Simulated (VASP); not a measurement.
# C20N (a cell with a defect) in VASP: single point with PBE0

Aim: the single point of C20N (a cell with a defect) with PBE0.

Everything below comes from runs of VASP 6.6.1. Logs are shortened: lines on timing, memory, paths and dates and some standing lists are left out, and cuts for length are marked.

## (1) The cell of the first run

The cell holds a defect, 63 atoms: a = 7.143 Å, b = 7.143 Å, c = 7.143 Å, α = 90.00°, β = 90.00°, γ = 90.00°.

## (2) Single point, PBE0, collinear spin

POSCAR reads:

```
C20N
1.0
    7.1431635100      0.0000000000      0.0000000000
    0.0000000000      7.1431635100      0.0000000000
    0.0000000000      0.0000000000      7.1431635100
C N
60 3
Direct
   -0.0015708450     -0.0013843970      0.2504407820
   -0.0015954970      0.2498738340     -0.0008400020
    0.2496873860     -0.0014090490     -0.0008400020
    0.1265345400      0.1267209880      0.3698285660
    0.1266957500      0.3706985230      0.1266534560
    0.3705120750      0.1268821980      0.1266534560
    0.0000068110      0.0001932590      0.7500159270
    0.0025248020      0.2525648050      0.4976443820
    0.2523783570      0.0027112500      0.4976443820
    0.2523783570      0.2525648050      0.7474979370
    0.1253895620      0.1255760100      0.8734242590
    0.1265345400      0.3803806210      0.6234881990
    0.3801941730      0.1267209880      0.6234881990
    0.3751716100      0.3753580580      0.8756612580
    0.0025181690      0.4973383950      0.2528707920
    0.0000886220      0.7491137280      0.0010954590
    0.2518292360      0.4982930050      0.0026419160
    0.2518292360      0.7475672710      0.2519161810
    0.1266957500      0.6235557310      0.3795106640
    0.1251724890      0.8736139890      0.1259347370
    0.3794350900      0.6232353850      0.1269738010
    0.3751716100      0.8745479290      0.3748511290
   -0.0015708450      0.4997684050      0.7515935840
   -0.0015954970      0.7510491890      0.5003353530
    0.2496873860      0.7510491890      0.7516182360
    0.1251724890      0.6242744500      0.8765951980
    0.1253895620      0.8767849280      0.6246331770
    0.3705120750      0.6235557310      0.6233269890
    0.3754361150      0.8758759540      0.8743332330
    0.4971519470      0.0027046170      0.2528707920
    0.4981065570      0.2520156840      0.0026419160
    0.7489272800      0.0002750700      0.0010954590
    0.7473808230      0.2520156840      0.2519161810
    0.6233692830      0.1268821980      0.3795106640
    0.6230489370      0.3796215380      0.1269738010
    0.8734275410      0.1253589370      0.1259347370
    0.8743614810      0.3753580580      0.3748511290
    0.4995819570     -0.0013843970      0.7515935840
    0.7508627410     -0.0014090490      0.5003353530
    0.7508627410      0.2498738340      0.7516182360
    0.6240880020      0.1253589370      0.8765951980
    0.6233692830      0.3706985230      0.6233269890
    0.8765984800      0.1255760100      0.6246331770
    0.8756895060      0.3756225630      0.8743332330
    0.5096995940      0.5098860420      0.2403231450
    0.4989400290      0.7514847060     -0.0012755190
    0.7512982580      0.4991264770     -0.0012755190
    0.7512982580      0.7514847060      0.2510827100
    0.6230489370      0.6232353850      0.3705876490
    0.6244855470      0.8765618330      0.1255371920
    0.8763753850      0.6246719940      0.1255371920
    0.8756895060      0.8758759540      0.3745866240
    0.4971519470      0.4973383950      0.7475045700
    0.4981065570      0.7475672710      0.4981935030
    0.7473808230      0.4982930050      0.4981935030
    0.7489272800      0.7491137280      0.7499341170
    0.6244855470      0.6246719940      0.8736473540
    0.6240880020      0.8736139890      0.6248502500
    0.8734275410      0.6242744500      0.6248502500
    0.8746446680      0.8748311160      0.8753780710
    0.2372121220      0.2373985700      0.2383815720
    0.2372121220      0.5118276140      0.5128106170
    0.5116411660      0.2373985700      0.5128106170
```

INCAR.step1 reads:

```
  PREC = Accurate
  ENCUT = 520
  EDIFF = 1E-5
  ISMEAR = -1
  SIGMA = 0.01
  LREAL = Auto
  LASPH = T
  NELM = 150
  ALGO = Normal
  ISIF = 2
  LWAVE = T
  LCHARG = F
  ISPIN = 2
  MAGMOM = 0.01 0.02 0.02 0 0 0 0.01 0.01 0.01 0.01 0 0 0 0 0.01 0.01 0.01 0.01 0 0 0.01 0 0.01 0.02 0.02 0 0 0 0.01 0.01 0.01 0.01 0.01 0 0.01 0 0 0.01 0.02 0.02 0 0 0 0.01 0.01 0.01 0.01 0.01 0.01 0 0 0.01 0.01 0.01 0.01 0.01 0 0 0 0 0.09 0.09 0.09
  LORBIT = 11
  NUPDOWN = 1.0
  GGA = PE
  NBANDS = 168
  LUSENCCL = F
```

INCAR.step2 reads:

```
  PREC = Accurate
  ENCUT = 520
  EDIFF = 1E-6
  ISMEAR = -1
  SIGMA = 0.01
  LREAL = Auto
  LASPH = T
  NELM = 150
  ALGO = Normal
  ISIF = 2
  LWAVE = F
  LCHARG = F
  ISPIN = 2
  MAGMOM = 0.01 0.02 0.02 0 0 0 0.01 0.01 0.01 0.01 0 0 0 0 0.01 0.01 0.01 0.01 0 0 0.01 0 0.01 0.02 0.02 0 0 0 0.01 0.01 0.01 0.01 0.01 0 0.01 0 0 0.01 0.02 0.02 0 0 0 0.01 0.01 0.01 0.01 0.01 0.01 0 0 0.01 0.01 0.01 0.01 0.01 0 0 0 0 0.09 0.09 0.09
  LORBIT = 11
  NUPDOWN = 1.0
  GGA = PE
  LHFCALC = T
  AEXX = 0.25
  PRECFOCK = Fast
  ISTART = 1
  NBANDS = 168
  LUSENCCL = F
```

KPOINTS reads:

```
Automatic mesh
0
Gamma
  1 1 1
```

Potentials or basis: VASP PAW PBE potentials, release 64 (C, N).

On the command line:

```sh
$ cat potpaw_PBE.64/C/POTCAR potpaw_PBE.64/N/POTCAR > POTCAR
$ cp INCAR.step1 INCAR
$ mpirun -np 1 vasp_gam > vasp.out
$ cp INCAR.step2 INCAR
$ mpirun -np 1 vasp_gam > vasp.out
```

OUTCAR:

```text
PREC = Accurate
   ENCUT = 520
   EDIFF = 1E-6
   ISMEAR = -1
   LREAL = Auto
   LASPH = T
   NELM = 150
   ISIF = 2
   ISPIN = 2
   LORBIT = 11
   NUPDOWN = 1.0
   GGA = PE
   LHFCALC = T
   AEXX = 0.25
   PRECFOCK = Fast
   ISTART = 1

 ion  position               nearest neighbor table
   1  0.998  0.999  0.250-  52 1.52   4 1.55  36 1.55  20 1.55
   2  0.998  0.250  0.999-  44 1.54  36 1.55   5 1.55  11 1.55
   3  0.250  0.999  0.999-  29 1.54  20 1.55   6 1.55  11 1.55
   4  0.127  0.127  0.370-  61 1.46   1 1.55   8 1.56   9 1.56
   5  0.127  0.371  0.127-  61 1.47   2 1.55  17 1.55  15 1.55
   6  0.371  0.127  0.127-  61 1.47   3 1.55  31 1.55  30 1.55
[... 43 lines left out ...]
  50  0.624  0.877  0.126-  32 1.54  46 1.56  48 1.56  30 1.57
  51  0.876  0.625  0.126-  16 1.54  47 1.56  48 1.56  15 1.57
  52  0.876  0.876  0.375-   1 1.52  48 1.54  39 1.54  24 1.54
  53  0.497  0.497  0.748-  14 1.54  28 1.55  42 1.55  57 1.57
  54  0.498  0.748  0.498-  22 1.54  28 1.55  49 1.55  58 1.56
  55  0.747  0.498  0.498-  37 1.54  42 1.55  49 1.55  59 1.56
  56  0.749  0.749  0.750-  57 1.54  58 1.54  59 1.54  60 1.55
  57  0.624  0.625  0.874-  56 1.54  47 1.56  46 1.56  53 1.57
  58  0.624  0.874  0.625-  56 1.54  38 1.55  39 1.55  54 1.56
  59  0.873  0.624  0.625-  56 1.54  23 1.55  24 1.55  55 1.56
  60  0.875  0.875  0.875-   7 1.55  16 1.55  32 1.55  56 1.55
  61  0.237  0.237  0.238-   4 1.46   5 1.47   6 1.47
  62  0.237  0.512  0.513-  12 1.46  28 1.47  19 1.47
  63  0.512  0.237  0.513-  13 1.46  42 1.47  34 1.47

  LATTYP: Found a simple cubic cell.
 ALAT       =     7.1431635100

  Lattice vectors:

 A1 = (   7.1431635100,   0.0000000000,   0.0000000000)
 A2 = (   0.0000000000,   7.1431635100,   0.0000000000)
 A3 = (   0.0000000000,   0.0000000000,   7.1431635100)

Analysis of symmetry for initial positions (statically):
=====================================================================
 Subroutine PRICEL returns:
 Original cell was already a primitive cell.

 Routine SETGRP: Setting up the symmetry group for a
 simple cubic supercell.

 Subroutine GETGRP returns: Found  6 space group operations
 (whereof  1 operations were pure point group operations)
 out of a pool of 48 trial point group operations.

The static configuration has the point symmetry C_1 .
 The point group associated with its full space group is C_3v.

Analysis of symmetry for dynamics (positions and initial velocities):
=====================================================================
 Subroutine PRICEL returns:
 Original cell was already a primitive cell.

 Routine SETGRP: Setting up the symmetry group for a
 simple cubic supercell.

 Subroutine GETGRP returns: Found  6 space group operations
 (whereof  1 operations were pure point group operations)
 out of a pool of 48 trial point group operations.

The dynamic configuration has the point symmetry C_1 .
 The point group associated with its full space group is C_3v.

Analysis of structural, dynamic, and magnetic symmetry:
=====================================================================
 Subroutine PRICEL returns:
 Original cell was already a primitive cell.

 Routine SETGRP: Setting up the symmetry group for a
 simple cubic supercell.

 Subroutine GETGRP returns: Found  6 space group operations
 (whereof  1 operations were pure point group operations)
 out of a pool of 48 trial point group operations.

The overall configuration has the point symmetry C_1 .
 The point group associated with its full space group is C_3v.

[... 205 lines left out ...]
   TEBEG  =    0.0;   TEEND  =   0.0 temperature during run
   PSTRESS=    0.0 pullay stress
   NELECT =     255.0000    total number of electrons
   NUPDOWN=       1.0000    fix difference up-down
   EMIN   =  10.00;   EMAX   =-10.00  energy-range for DOS
   EFERMI =   0.00;   METHOD = LEGACY
   ISMEAR =    -1;   SIGMA  =   0.01  broadening in eV -4-tet -1-fermi 0-gaus
   EFERMI_NEDOS =   21; number of points for ismear=-14 and -15
   IALGO  =     38    algorithm
   IMIX   =      1    mixing-type and parameters
     AMIX     =   0.40;   BMIX     =  1.00
     AMIX_MAG =   1.60;   BMIX_MAG =  1.00
  volume/ion in A,a.u.               =       5.79        39.04
  Fermi-wavevector in a.u.,A,eV,Ry     =   1.453330  2.746396 28.737800  2.112169
  Thomas-Fermi vector in A             =   2.570609
   LORBIT       =     11    0 simple, 1 ext, 2 COOP (PROOUT), +10 PAW based schemes
   GGA     = PE    functional components
   LHFCALC =     T    Hartree Fock is set to
   PRECFOCK=fast      Normal, Fast or Accurate (Low or Medium for compatibility)
   ENCUT4O =  -1.0   cutoff for four orbital integrals eV
   NKREDX  =     1    reduce k-point grid by
   NKREDY  =     1    reduce k-point grid by
   NKREDZ  =     1    reduce k-point grid by
   AEXX    =    0.2500 exact exchange contribution
   HFSCREEN=    0.0000 screening length (either q_TF or 0.3 A-1)
   HFSCREENC=   0.0000 screening length for correlation (either q_TF or 0.3 A-1)
   ENCUTFOCK=  -1.0 apply spherical cutoff to Coloumb kernel
   IVDW    =     0    specifies the selected vdW correction
   LEPSILON=     F    determine dielectric tensor
   LRPA    =     F    only Hartree local field effects (RPA)
 spin polarized calculation
  energy-cutoff  :      520.00
  volume of cell :      364.48
 maximum number of plane-waves:      4898
 NGX is ok and might be reduce to    54
  NGX = 28; NGY = 28; NGZ = 28

 number of electron     255.0000003 magnetization       1.0000000

 Free energy of the ion-electron system (eV)
  ---------------------------------------------------
  ext. energy  EPLUGINS =         0.00000000
  ---------------------------------------------------
  free energy    TOTEN  =      -689.66285748 eV

  energy without entropy =     -689.66285748  energy(sigma->0) =     -689.66285748

 E-fermi :   9.0079     XC(G=0): -10.3063

 val. band max:        9.0125870935   @ k =   0.0000   0.0000   0.0000
 cond. band min:      12.7788537602   @ k =   0.0000   0.0000   0.0000
 fundamental gap:      3.7662666666
 Fermi energy:         9.2710400249

 spin component 1

 k-point     1 :       0.0000    0.0000    0.0000
  band No.  band energies     occupation
      1     -15.3952      1.00000
      2     -13.6534      1.00000
      3     -13.6533      1.00000
      4     -13.1840      1.00000
      5     -12.7124      1.00000
      6     -12.7124      1.00000
[... 131 lines left out ...]
    138      15.2606      0.00000
    139      15.3984      0.00000
 Fermi energy:         9.0079174872

 spin component 2

 k-point     1 :       0.0000    0.0000    0.0000
  band No.  band energies     occupation
      1     -15.3750      1.00000
      2     -13.6345      1.00000
      3     -13.6345      1.00000
      4     -13.1490      1.00000
      5     -12.7010      1.00000
      6     -12.7010      1.00000
[... 131 lines left out ...]
    138      15.2719      0.00000
    139      15.4396      0.00000
 [bands above 139 left out]

------------------------ aborting loop because EDIFF is reached ----------------------------------------

  FORCE on cell =-STRESS in cart. coord.  units (eV):
  Direction    XX          YY          ZZ          XY          YZ          ZX
  --------------------------------------------------------------------------------------
  -------------------------------------------------------------------------------------
  Total      -20.0213109    -20.0213109    -20.0213109     -2.3325941      2.3325941      2.3325941
  in kB      -88.0098575    -88.0098575    -88.0098575    -10.2536379     10.2536379     10.2536379
  external PRESSURE =     -88.0098575 kB  Pullay stress =       0.0000000 kB

 VOLUME and BASIS-vectors are now :
 -----------------------------------------------------------------------------
  energy-cutoff  :      520.00
  volume of cell :      364.48
      direct lattice vectors                 reciprocal lattice vectors
     7.143163510  0.000000000  0.000000000     0.139993995  0.000000000  0.000000000
     0.000000000  7.143163510  0.000000000     0.000000000  0.139993995  0.000000000
     0.000000000  0.000000000  7.143163510     0.000000000  0.000000000  0.139993995

 POSITION                                       TOTAL-FORCE (eV/Angst)
 -----------------------------------------------------------------------------------
      7.13194      7.13327      1.78894         0.200973      0.200973     -0.084361
      7.13177      1.78489      7.13716         0.208653      0.333759     -0.097896
      1.78356      7.13310      7.13716         0.333759      0.208653     -0.097896
      0.90386      0.90519      2.64175        -0.219875     -0.219875      0.009560
      0.90501      2.64796      0.90471        -0.354138     -0.504694     -0.124689
      2.64663      0.90634      0.90471        -0.504694     -0.354138     -0.124689
[... 55 lines left out ...]
      1.69444      3.65607      3.66309         0.505331      0.204390     -0.505331
      3.65474      1.69578      3.66309         0.204390      0.505331     -0.505331
 -----------------------------------------------------------------------------------
    total drift:                                0.008010      0.008093     -0.008988

  FREE ENERGIE OF THE ION-ELECTRON SYSTEM (eV)
  ---------------------------------------------------
  free  energy   TOTEN  =      -689.6628574832 eV

  energy  without entropy=     -689.6628574831  energy(sigma->0) =     -689.66285748

 total charge

# of ion       s       p       d       tot
------------------------------------------
    1        0.832   1.755   0.000   2.587
    2        0.829   1.746   0.000   2.575
    3        0.829   1.746   0.000   2.575
    4        0.822   1.709   0.000   2.531
    5        0.821   1.705   0.000   2.527
    6        0.821   1.705   0.000   2.527
[... 55 lines left out ...]
   62        1.200   2.730   0.000   3.930
   63        1.200   2.730   0.000   3.930
--------------------------------------------------
tot         53.234 112.525   0.000 165.759

 magnetization (x)

# of ion       s       p       d       tot
------------------------------------------
    1        0.000   0.005   0.000   0.005
    2        0.000   0.001   0.000   0.001
    3        0.000   0.001   0.000   0.001
    4       -0.000   0.002   0.000   0.002
    5       -0.000  -0.001   0.000  -0.002
    6       -0.000  -0.001   0.000  -0.002
[... 55 lines left out ...]
   62        0.003   0.022   0.000   0.025
   63        0.003   0.022   0.000   0.025
--------------------------------------------------
tot          0.070   0.575   0.000   0.645
```

Run time: 8.4 min. Hardware: 1 × NVIDIA H100 80GB with 1 thread of AMD EPYC 7R13 (Zen 3), shared host; peak memory 1.4 GiB.

What came out:

* Free energy: -689.6629 eV
* Pressure: -8.8 GPa
* Largest force: 1.405 eV/Å
* Net moment: 1.00 μB per cell
* Site moments: C +0.01, +0.00, -0.00, -0.02, +0.45, +0.04 (each value once); N +0.03 μB
* Valence electrons inside the program's atomic spheres: C 2.59, 2.58, 2.53, 2.56, 2.60, 2.57 (each value once); N 3.93

Forces in eV/Å, atoms in the order of the input:
```
C    0.201  0.201 -0.084
C    0.209  0.334 -0.098
C    0.334  0.209 -0.098
C   -0.220 -0.220  0.010
C   -0.354 -0.505 -0.125
C   -0.505 -0.354 -0.125
C    0.142  0.142 -0.142
C    0.065  0.067 -0.067
C    0.067  0.065 -0.067
C    0.067  0.067 -0.065
C   -0.107 -0.107  0.068
C   -0.220 -0.010  0.220
C   -0.010 -0.220  0.220
C   -0.134 -0.134 -0.091
C    0.104  0.092 -0.092
C    0.107  0.131 -0.131
C    0.045  0.018 -0.075
C    0.045  0.075 -0.018
C   -0.354  0.125  0.505
C   -0.104 -0.118 -0.047
C   -1.386  0.162 -0.162
C   -0.134  0.091  0.134
C    0.201  0.084 -0.201
C    0.209  0.098 -0.334
C    0.334  0.098 -0.209
C   -0.104  0.047  0.118
C   -0.107 -0.068  0.107
C   -0.505  0.125  0.354
C   -0.441 -0.380  0.380
C    0.092  0.104 -0.092
C    0.018  0.045 -0.075
C    0.131  0.107 -0.131
C    0.075  0.045 -0.018
C    0.125 -0.354  0.505
C    0.162 -1.386 -0.162
C   -0.118 -0.104 -0.047
C    0.091 -0.134  0.134
C    0.084  0.201 -0.201
C    0.098  0.209 -0.334
C    0.098  0.334 -0.209
C    0.047 -0.104  0.118
C    0.125 -0.505  0.354
C   -0.068 -0.107  0.107
C   -0.380 -0.441  0.380
C    0.609  0.609 -0.609
C    0.474 -0.092  0.092
C   -0.092  0.474  0.092
C   -0.092 -0.092 -0.474
C    0.162  0.162  1.386
C   -0.071  0.025  0.071
C    0.025 -0.071  0.071
C   -0.380 -0.380  0.441
C    0.092  0.092 -0.104
C    0.018  0.075 -0.045
C    0.075  0.018 -0.045
C    0.131  0.131 -0.107
C   -0.071 -0.071 -0.025
C    0.047 -0.118  0.104
C   -0.118  0.047  0.104
C   -0.049 -0.049  0.049
N    0.505  0.505 -0.204
N    0.505  0.204 -0.505
N    0.204  0.505 -0.505
```

Stress tensor (GPa, compression positive):
```
-8.80 -1.03  1.03
-1.03 -8.80  1.03
 1.03  1.03 -8.80
```

Caveat: the k points lie up to 0.88 Å⁻¹ apart, too coarse for converged energies, forces and pressures; the PAW data sets were made with another functional, which shifts forces and pressure a little; the total moment is fixed, so each spin has its own Fermi level and the state may be an excited one.
